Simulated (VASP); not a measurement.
# BiPbIO2: what each functional gives for the gap

Aim: the gap of BiPbIO2 on one structure at many levels of theory. The starting structure is a computed structure from the Materials Project. The atoms were first relaxed with LDA in that cell, in a run that isn't shown, and the relaxed structure is the one below. Meshes and data sets differ where the inputs say so.

Calculated with VASP 6.6.1; Kohn-Sham DFT with plane waves and PAW; LDA, PBE, r2SCAN, TB-mBJ, LDA + spin-orbit coupling, r2SCAN + spin-orbit coupling, TB-mBJ + spin-orbit coupling and HSE06.

## Step 1: Starting point

The structure is tetragonal, space group I4mm (No. 107). The conventional cell has a = 4.073 Å, b = 4.073 Å, c = 13.883 Å, α = 90.00°, β = 90.00°, γ = 90.00°. Nearest to Bi lie 4 O at 2.30 Å and 4 I at 3.57 Å. Nearest to Pb lie 4 O at 2.40 Å. Nearest to I lie 4 Bi at 3.57 Å. Nearest to O lie 2 Bi at 2.30 Å and 2 Pb at 2.40 Å. Farther neighbours and most contacts between anions are not listed.

## Step 2: Bands with LDA

LDA, the lowest rung, knows the local density alone.

INCAR reads:

```
SYSTEM = BiPbIO2
PREC = Accurate
ENCUT = 460
EDIFF = 1E-06
NELM = 100
ISMEAR = 0
SIGMA = 0.03
LREAL = .FALSE.
ALGO = Normal
GGA = CA
NBANDS = 39
LORBIT = 11
LWAVE = .FALSE.
LCHARG = .FALSE.
KPAR = 8
LASPH = .TRUE.
```

POSCAR reads:

```
BiPbIO2
1.0
   -4.0734620000      0.0000000000      0.0000000000
    0.0000000000      4.0734620000      0.0000000000
    2.0367310000     -2.0367310000     -6.9416400000
Bi Pb I O
1 1 1 2
Direct
    0.6662482768      0.6662482768      0.3324965535
    0.3343499540      0.3343499540      0.6686999080
    0.0138218435      0.0138218435      0.0276436871
    0.2427904628      0.7427904628      0.4855809257
    0.7427904628      0.2427904628      0.4855809257
```

KPOINTS reads:

```
Automatic mesh
0
Gamma
6 6 6
0 0 0
```

KPOINTS_OPT reads:

```
Line mode
8
Line-mode
Reciprocal
  0.00000000   0.00000000   0.00000000 GAMMA
  0.50000000   0.50000000  -0.50000000 X

  0.50000000   0.50000000  -0.50000000 X
  0.54304405   0.45695595  -0.50000000 Y

  0.54304405   0.45695595  -0.50000000 Y
  0.54304405   0.00000000  -0.27152203 S

  0.54304405   0.00000000  -0.27152203 S
  0.00000000   0.00000000   0.00000000 GAMMA

  0.00000000   0.00000000   0.00000000 GAMMA
  0.00000000   0.00000000   0.50000000 Z

  0.00000000   0.00000000   0.50000000 Z
  0.45695595   0.00000000   0.27152203 S1

  0.45695595   0.00000000   0.27152203 S1
  0.50000000   0.00000000   0.00000000 N

  0.50000000   0.00000000   0.00000000 N
  0.50000000   0.50000000  -0.25000000 P

  0.50000000   0.50000000  -0.25000000 P
  0.45695595   0.45695595   0.04304405 Y1

  0.45695595   0.45695595   0.04304405 Y1
  0.00000000   0.00000000   0.50000000 Z

  0.50000000   0.50000000  -0.50000000 X
  0.50000000   0.50000000  -0.25000000 P
```

Potentials, in the order of the species: Bi_d, Pb_d, I and O (LDA family, release 64).

The run is started by

```console
$ mpirun -np 8 vasp_std
```

Output:

```text
[banner, memory and clock lines left out]
running    8 mpi-ranks, on    1 nodes
 distrk:  each k-point on    1 cores,    8 groups
 distr:  one band on    1 cores,    1 groups

 POSCAR found type information on POSCAR BiPbI O
 POSCAR found :  4 types and       5 ions
|                                                                             |
|           W    W    AA    RRRRR   N    N  II  N    N   GGGG   !!!           |
|           W    W   A  A   R    R  NN   N  II  NN   N  G    G  !!!           |
|           W    W  A    A  R    R  N N  N  II  N N  N  G       !!!           |
|           W WW W  AAAAAA  RRRRR   N  N N  II  N  N N  G  GGG   !            |
|           WW  WW  A    A  R   R   N   NN  II  N   NN  G    G                |
|           W    W  A    A  R    R  N    N  II  N    N   GGGG   !!!           |
|                                                                             |
|     For optimal performance we recommend to set                             |
|       NCORE = 2 up to number-of-cores-per-socket                            |
|     NCORE specifies how many cores store one orbital (NPAR=cpu/NCORE).      |
|     This setting can greatly improve the performance of VASP for DFT.       |
|     The default, NCORE=1 might be grossly inefficient on modern             |
|     multi-core architectures or massively parallel machines. Do your        |
|     Unfortunately you need to use the default for GW and RPA                |
|     calculations (for HF NCORE is supported but not extensively tested      |
|     yet).                                                                   |
|                                                                             |

 LDA part: xc-table for (Slater(with rela. corr.)+CA(PZ))
 , standard interpolation
 POSCAR, INCAR and KPOINTS ok, starting setup
 FFT: planning ... GRIDC
 FFT: planning ... GRID_SOFT
 FFT: planning ... GRID
 WAVECAR not read
 entering main loop
       N       E                     dE             d eps       ncg     rms          rms(c)
DAV:   1     0.511378202667E+03    0.51138E+03   -0.20437E+04  2340   0.123E+03
DAV:   2     0.363105171517E+02   -0.47507E+03   -0.43957E+03  2371   0.375E+02
DAV:   3    -0.288789673731E+02   -0.65189E+02   -0.62890E+02  2852   0.150E+02
DAV:   4    -0.319691934078E+02   -0.30902E+01   -0.30740E+01  2761   0.346E+01
DAV:   5    -0.321030089938E+02   -0.13382E+00   -0.13380E+00  3364   0.751E+00    0.120E+01
DAV:   6    -0.280928422892E+02    0.40102E+01   -0.11254E+01  3522   0.376E+01    0.579E+00
DAV:   7    -0.278424962165E+02    0.25035E+00   -0.23688E+00  3081   0.958E+00    0.273E+00
DAV:   8    -0.278011099322E+02    0.41386E-01   -0.57501E-01  2787   0.361E+00    0.949E-01
DAV:   9    -0.277863838043E+02    0.14726E-01   -0.17475E-02  3672   0.139E+00    0.310E-01
DAV:  10    -0.277870301916E+02   -0.64639E-03   -0.62203E-03  3091   0.621E-01    0.150E-01
DAV:  11    -0.277868056702E+02    0.22452E-03   -0.86229E-04  3880   0.235E-01    0.302E-02
DAV:  12    -0.277868107301E+02   -0.50599E-05   -0.13738E-04  3043   0.705E-02    0.226E-02
DAV:  13    -0.277868096086E+02    0.11216E-05   -0.14921E-05  3536   0.221E-02    0.717E-03
DAV:  14    -0.277868095712E+02    0.37354E-07   -0.97034E-07  1820   0.849E-03
   1 F= -.27786810E+02 E0= -.27786810E+02  d E =-.181615E-16
 Start KPOINTS_OPT (optional k-point list driver)
k-point batch [1-30\88]
       N       E                     dE             ncg
DAV:   1     0.618178340935E+04   -0.28705E+05     2340
DAV:   2    -0.767404804694E+04   -0.13856E+05     2401
DAV:   3    -0.957217291476E+04   -0.18981E+04     2892
DAV:   4    -0.966527308799E+04   -0.93100E+02     2793
DAV:   5    -0.966911138939E+04   -0.38383E+01     3419
DAV:   6    -0.966919980397E+04   -0.88415E-01     3088
DAV:   7    -0.966920232086E+04   -0.25169E-02     3442
DAV:   8    -0.966920236575E+04   -0.44894E-04     3048
DAV:   9    -0.966920236666E+04   -0.91104E-06     1788
[...]
k-point batch [61-88\88]
       N       E                     dE             ncg
DAV:   1     0.826657400621E+04   -0.33179E+05     2184
DAV:   2    -0.467800908555E+04   -0.12945E+05     2271
DAV:   3    -0.638154724635E+04   -0.17035E+04     2674
DAV:   4    -0.646011900396E+04   -0.78572E+02     2608
DAV:   5    -0.646352111443E+04   -0.34021E+01     3247
DAV:   6    -0.646358506725E+04   -0.63953E-01     2850
DAV:   7    -0.646358725506E+04   -0.21878E-02     3247
DAV:   8    -0.646358729002E+04   -0.34955E-04     2786
DAV:   9    -0.646358729081E+04   -0.79534E-06     1711
```

The job ended after 57 s (8 MPI ranks of AMD EPYC 7R43, shared host; peak memory 2.3 GiB; 7.2 min of CPU time).

The logs omit lines about the potential files and the build; timing stands in the text.

Parts of OUTCAR (step 2):

```text
ion  position               nearest neighbor table
   1  0.666  0.666  0.332-   4 2.30   5 2.30   4 2.30   5 2.30   3 3.57   3 3.57   3 3.57   3 3.57
                             2 3.71   2 3.71   2 3.71   2 3.71
   2  0.334  0.334  0.669-   4 2.40   5 2.40   4 2.40   5 2.40   1 3.71   1 3.71   1 3.71   1 3.71
                             3 3.81   3 3.81   3 3.81   3 3.81
   3  0.014  0.014  0.028-   1 3.57   1 3.57   1 3.57   1 3.57   2 3.81   2 3.81   2 3.81   2 3.81

  LATTYP: Found a body centered tetragonal cell.
 ALAT       =     4.0734620000
 C/A-ratio  =     3.4082262213

 Subroutine GETGRP returns: Found  8 space group operations
 (whereof  8 operations were pure point group operations)

The static configuration has the point symmetry C_4v.

 Found     30 irreducible k-points:

   k-points           NKPTS =     30   k-points in BZ     NKDIM =     30   number of bands    NBANDS=     39

   dimension x,y,z NGX =    28 NGY =   28 NGZ =   54
   dimension x,y,z NGXF=    56 NGYF=   56 NGZF=  108

   ENCUT  =  460.0 eV  33.81 Ry    5.81 a.u.   7.12  7.12 13.14*2*pi/ulx,y,z

   NELECT =      48.0000    total number of electrons

 k-points in reciprocal lattice and weights: Automatic mesh
   0.00000000  0.00000000  0.00000000       0.005
   0.16666667  0.00000000 -0.00000000       0.037
   0.33333333  0.00000000 -0.00000000       0.037
   0.50000000  0.00000000 -0.00000000       0.019
   0.16666667  0.16666667 -0.00000000       0.037
   0.33333333  0.16666667 -0.00000000       0.074
   0.50000000  0.16666667  0.00000000       0.074
  -0.33333333  0.16666667  0.00000000       0.074
  -0.16666667  0.16666667  0.00000000       0.019
[...]
0.16666667  0.16666667  0.33333333       0.019
   0.00000000  0.00000000  0.50000000       0.005

 average (electrostatic) potential at core
       1-105.9476       2 -91.3187       3 -90.6231       4 -70.7376       5 -70.7376

 E-fermi :   4.6592

 k-point     1 :       0.0000    0.0000    0.0000
  band No.  band energies     occupation
    ...
     20       2.7645      2.00000
     21       2.9352      2.00000
     22       3.9071      2.00000
     23       4.0194      2.00000
     24       4.0194      2.00000
     25       6.0473      0.00000
     26       8.7734      0.00000
     27       9.5513      0.00000
     28       9.5513      0.00000
     29      10.6323      0.00000
    ...

 k-point     2 :       0.1667    0.0000   -0.0000
  band No.  band energies     occupation
    ...
     20       2.5573      2.00000
     21       3.1562      2.00000
     22       3.6201      2.00000
     23       4.0922      2.00000
     24       4.1279      2.00000
     25       6.8578      0.00000
     26       8.3360      0.00000
     27       9.1322      0.00000
     28       9.4489      0.00000
     29      10.2509      0.00000
    ...

 k-point     3 :       0.3333    0.0000   -0.0000
  band No.  band energies     occupation
    ...
     20       2.0959      2.00000
     21       3.1971      2.00000
     22       3.6830      2.00000
     23       4.1497      2.00000
     24       4.3632      2.00000
     25       7.6546      0.00000
     26       8.3349      0.00000
     27       8.9399      0.00000
     28       9.3424      0.00000
     29      10.1040      0.00000
    ...

  Total       -3.4297132     -3.4297132     -2.1609476      0.0000000      0.0000000      0.0000000
  in kB      -47.7066545    -47.7066545    -30.0583677      0.0000000      0.0000000      0.0000000
  external PRESSURE =     -41.8238923 kB  Pullay stress =       0.0000000 kB

  energy-cutoff  :      460.00
  volume of cell :      115.18
      direct lattice vectors                 reciprocal lattice vectors
    -4.073462000  0.000000000  0.000000000    -0.245491427  0.000000000 -0.072029088
     0.000000000  4.073462000  0.000000000     0.000000000  0.245491427 -0.072029088
     2.036731000 -2.036731000 -6.941640000     0.000000000  0.000000000 -0.144058176

 POSITION                                       TOTAL-FORCE (eV/Angst)
 -----------------------------------------------------------------------------------
     -2.03673      2.03673     -2.30807         0.000000     -0.000000      0.000500
      0.00000     -0.00000     -4.64187         0.000000     -0.000000      0.000175
      0.00000     -0.00000     -0.19189        -0.000000      0.000000     -0.001448
      0.00000      2.03673     -3.37073        -0.000000      0.000000      0.000386
     -2.03673     -0.00000     -3.37073        -0.000000      0.000000      0.000386
 -----------------------------------------------------------------------------------
    total drift:                                0.000039     -0.000039      0.000008

  FREE ENERGIE OF THE ION-ELECTRON SYSTEM (eV)
  ---------------------------------------------------
  free  energy   TOTEN  =       -27.7868095712 eV

  energy  without entropy=      -27.7868095712  energy(sigma->0) =      -27.78680957

 total charge
# of ion       s       p       d       tot
------------------------------------------
    1        1.621   0.905  10.009  12.535
    2        1.456   0.510   9.863  11.830
    3        1.513   2.778   0.009   4.300
    4        1.573   3.369   0.000   4.942
    5        1.573   3.369   0.000   4.942
--------------------------------------------------
tot          7.736  10.932  19.882  38.550

[... 3 further parts left out ...]
```

Spin-orbit coupling is off here; with elements this heavy it can split and shift levels by tenths of an eV, and by up to about 1 eV where a band edge is a 6p state. At this level the cell is under a tension of 4.2 GPa, so at these settings it is away from equilibrium.

LDA gives a least gap of 1.556 eV, and a least direct gap of 1.984 eV.

## Step 3: Bands with PBE

PBE, the usual starting point, adds the gradient of the density.

INCAR, as its differences from that of step 2:

```diff
@@ -9,3 +9,3 @@
 ALGO = Normal
-GGA = CA
+GGA = PE
 NBANDS = 39
```

POSCAR is that of step 2.

KPOINTS is that of step 2.

KPOINTS_OPT is that of step 2.

Potentials, in the order of the species: Bi_d, Pb_d, I and O (PBE family, release 64).

The run is started by

```console
$ mpirun -np 8 vasp_std
```

Output:

```text
[banner, memory and clock lines left out]
running    8 mpi-ranks, on    1 nodes
[...]
[... a notice as in an earlier step ...]

 LDA part: xc-table for (Slater+PW92), standard interpolation
 POSCAR, INCAR and KPOINTS ok, starting setup
[...]
entering main loop
       N       E                     dE             d eps       ncg     rms          rms(c)
DAV:   1     0.516950359619E+03    0.51695E+03   -0.20471E+04  2340   0.123E+03
DAV:   2     0.404663272288E+02   -0.47648E+03   -0.44064E+03  2371   0.377E+02
DAV:   3    -0.255968206281E+02   -0.66063E+02   -0.63750E+02  2874   0.151E+02
DAV:   4    -0.287106713228E+02   -0.31139E+01   -0.30980E+01  2754   0.349E+01
[...]
DAV:  13    -0.243594534491E+02   -0.26932E-05   -0.30267E-05  3416   0.304E-02    0.729E-03
DAV:  14    -0.243594549127E+02   -0.14636E-05   -0.26295E-06  2485   0.105E-02    0.272E-03
DAV:  15    -0.243594548403E+02    0.72403E-07   -0.14479E-07  1907   0.351E-03
   1 F= -.24359455E+02 E0= -.24359455E+02  d E =-.109276E-13
 Start KPOINTS_OPT (optional k-point list driver)
k-point batch [1-30\88]
       N       E                     dE             ncg
DAV:   1     0.656563455464E+04   -0.28321E+05     2340
DAV:   2    -0.732545414694E+04   -0.13891E+05     2386
DAV:   3    -0.925281357766E+04   -0.19274E+04     2901
DAV:   4    -0.934719405768E+04   -0.94380E+02     2779
DAV:   5    -0.935101543359E+04   -0.38214E+01     3403
DAV:   6    -0.935111303345E+04   -0.97600E-01     3145
DAV:   7    -0.935111520268E+04   -0.21692E-02     3373
DAV:   8    -0.935111524965E+04   -0.46977E-04     3073
DAV:   9    -0.935111525045E+04   -0.79664E-06     1781
[...]
k-point batch [61-88\88]
       N       E                     dE             ncg
DAV:   1     0.862023458306E+04   -0.32825E+05     2184
DAV:   2    -0.435813983608E+04   -0.12978E+05     2271
DAV:   3    -0.608339014605E+04   -0.17253E+04     2674
DAV:   4    -0.616252572934E+04   -0.79136E+02     2600
DAV:   5    -0.616595279331E+04   -0.34271E+01     3224
DAV:   6    -0.616601933418E+04   -0.66541E-01     2825
DAV:   7    -0.616602162430E+04   -0.22901E-02     3233
DAV:   8    -0.616602166107E+04   -0.36775E-04     2777
DAV:   9    -0.616602166191E+04   -0.83464E-06     1719
```

Elapsed: 57 s, on 8 MPI ranks; peak memory 2.5 GiB; 7.4 min of CPU time.

Parts of OUTCAR (step 3):

```text
  Total        0.7849217      0.7849217      1.3594459      0.0000000      0.0000000      0.0000000
  in kB       10.9181106     10.9181106     18.9096320      0.0000000      0.0000000      0.0000000
  external PRESSURE =      13.5819510 kB  Pullay stress =       0.0000000 kB

 POSITION                                       TOTAL-FORCE (eV/Angst)
 -----------------------------------------------------------------------------------
     -2.03673      2.03673     -2.30807        -0.000000      0.000000      0.460617
      0.00000     -0.00000     -4.64187         0.000000     -0.000000     -0.527824
      0.00000     -0.00000     -0.19189         0.000000     -0.000000      0.093228
      0.00000      2.03673     -3.37073         0.000000     -0.000000     -0.013010
     -2.03673     -0.00000     -3.37073         0.000000     -0.000000     -0.013010
 -----------------------------------------------------------------------------------
    total drift:                                0.000046     -0.000046     -0.000060

  FREE ENERGIE OF THE ION-ELECTRON SYSTEM (eV)
  ---------------------------------------------------
  free  energy   TOTEN  =       -24.3594548403 eV

  energy  without entropy=      -24.3594548403  energy(sigma->0) =      -24.35945484

[... 2 parts as in an earlier step ...]

[... 1 further part left out ...]
[key lines of the parts left out:]
E-fermi :   4.8531
```

PBE gives a least gap of 1.711 eV, and a least direct gap of 2.126 eV. The least gap is +0.154 eV from that of LDA.

## Step 4: Bands with r2SCAN

r2SCAN adds the kinetic-energy density, costs more than a GGA and is run with LASPH.

INCAR, as its differences from that of step 3:

```diff
@@ -9,3 +9,4 @@
 ALGO = Normal
-GGA = PE
+METAGGA = R2SCAN
+LASPH = .TRUE.
 NBANDS = 39
@@ -15,2 +16 @@
 KPAR = 8
-LASPH = .TRUE.
```

POSCAR is that of step 3.

KPOINTS is that of step 3.

KPOINTS_OPT is that of step 3.

The run is started by

```console
$ mpirun -np 8 vasp_std
```

Output:

```text
[banner, memory and clock lines left out]
running    8 mpi-ranks, on    1 nodes
[...]
[... a notice as in an earlier step ...]

|                                                                             |
|               ----> ADVICE to this user running VASP <----                  |
|                                                                             |
|     You enforced a specific xc type in the INCAR file but a different       |
|     [... a line on the potential file left out ...]
|     I HOPE YOU KNOW WHAT YOU ARE DOING!                                     |
|                                                                             |

 LDA part: xc-table for (None), standard interpolation
 POSCAR, INCAR and KPOINTS ok, starting setup
[...]
entering main loop
       N       E                     dE             d eps       ncg     rms          rms(c)
DAV:   1     0.386281415936E+03    0.38628E+03   -0.20917E+04  2340   0.126E+03
DAV:   2    -0.103499955918E+03   -0.48978E+03   -0.45301E+03  2371   0.384E+02
[...]
DAV:  14    -0.157345661509E+03   -0.69657E-05   -0.11693E-05  3199   0.318E-02    0.133E-02
DAV:  15    -0.157345661744E+03   -0.23494E-06   -0.43409E-06  2693   0.162E-02
   1 F= -.15734566E+03 E0= -.15734566E+03  d E =-.435893E-29
 Start KPOINTS_OPT (optional k-point list driver)
k-point batch [1-30\88]
       N       E                     dE             ncg
DAV:   1     0.624590957051E+04   -0.28641E+05     2340
DAV:   2    -0.818585288633E+04   -0.14432E+05     2395
DAV:   3    -0.101856375513E+05   -0.19998E+04     2895
DAV:   4    -0.102816216636E+05   -0.95984E+02     2827
[...]
DAV:   8    -0.102855320264E+05   -0.45702E-04     3064
DAV:   9    -0.102855320274E+05   -0.10242E-05     1765
DAV:  10    -0.102855320277E+05   -0.29415E-06     1800
[...]
k-point batch [61-88\88]
       N       E                     dE             ncg
DAV:   1     0.831098290105E+04   -0.33135E+05     2184
DAV:   2    -0.516681460901E+04   -0.13478E+05     2279
DAV:   3    -0.695481478690E+04   -0.17880E+04     2629
DAV:   4    -0.703556494021E+04   -0.80750E+02     2648
[...]
DAV:   8    -0.703903858884E+04   -0.39871E-04     2841
DAV:   9    -0.703903858990E+04   -0.10627E-05     1770
DAV:  10    -0.703903859021E+04   -0.30976E-06     1666
```

Run time: 3.2 min. Hardware: 8 MPI ranks; peak memory 2.5 GiB.

OUTCAR, selected parts (step 4):

```text
  Total       -0.7369562     -0.7369562      0.2020977      0.0000000     -0.0000000      0.0000000
  in kB      -10.2509193    -10.2509193      2.8111400      0.0000000     -0.0000000      0.0000000
  external PRESSURE =      -5.8968995 kB  Pullay stress =       0.0000000 kB

 POSITION                                       TOTAL-FORCE (eV/Angst)
 -----------------------------------------------------------------------------------
     -2.03673      2.03673     -2.30807        -0.000000      0.000000      0.111142
      0.00000     -0.00000     -4.64187         0.000000     -0.000000     -0.290376
      0.00000     -0.00000     -0.19189         0.000000      0.000000      0.097537
      0.00000      2.03673     -3.37073        -0.000000      0.000000      0.040849
     -2.03673     -0.00000     -3.37073        -0.000000      0.000000      0.040849
 -----------------------------------------------------------------------------------
    total drift:                                0.000071     -0.000071     -0.001368

  FREE ENERGIE OF THE ION-ELECTRON SYSTEM (eV)
  ---------------------------------------------------
  free  energy   TOTEN  =      -157.3456617436 eV

  energy  without entropy=     -157.3456617436  energy(sigma->0) =     -157.34566174

[... 2 parts as in an earlier step ...]

[... 1 further part left out ...]
[key lines of the parts left out:]
E-fermi :   4.6587
```

r2SCAN gives a least gap of 2.084 eV, and a least direct gap of 2.482 eV. The least gap is +0.528 eV from that of LDA.

(Continued in part 2 of 3.)

[Lines on the potential files, build, host, timing and source positions are cut from VASP's logs without a mark.]

[Logs are printed without paths, hosts, clocks, repeated set-up lines and the standing remarks that a program may print on its own settings, such as how far it seeks lower states.]

[Hosts, paths, dates, database ids (printed as entryN), source tags and the programs' standing remarks are cut or masked in the printed files.]
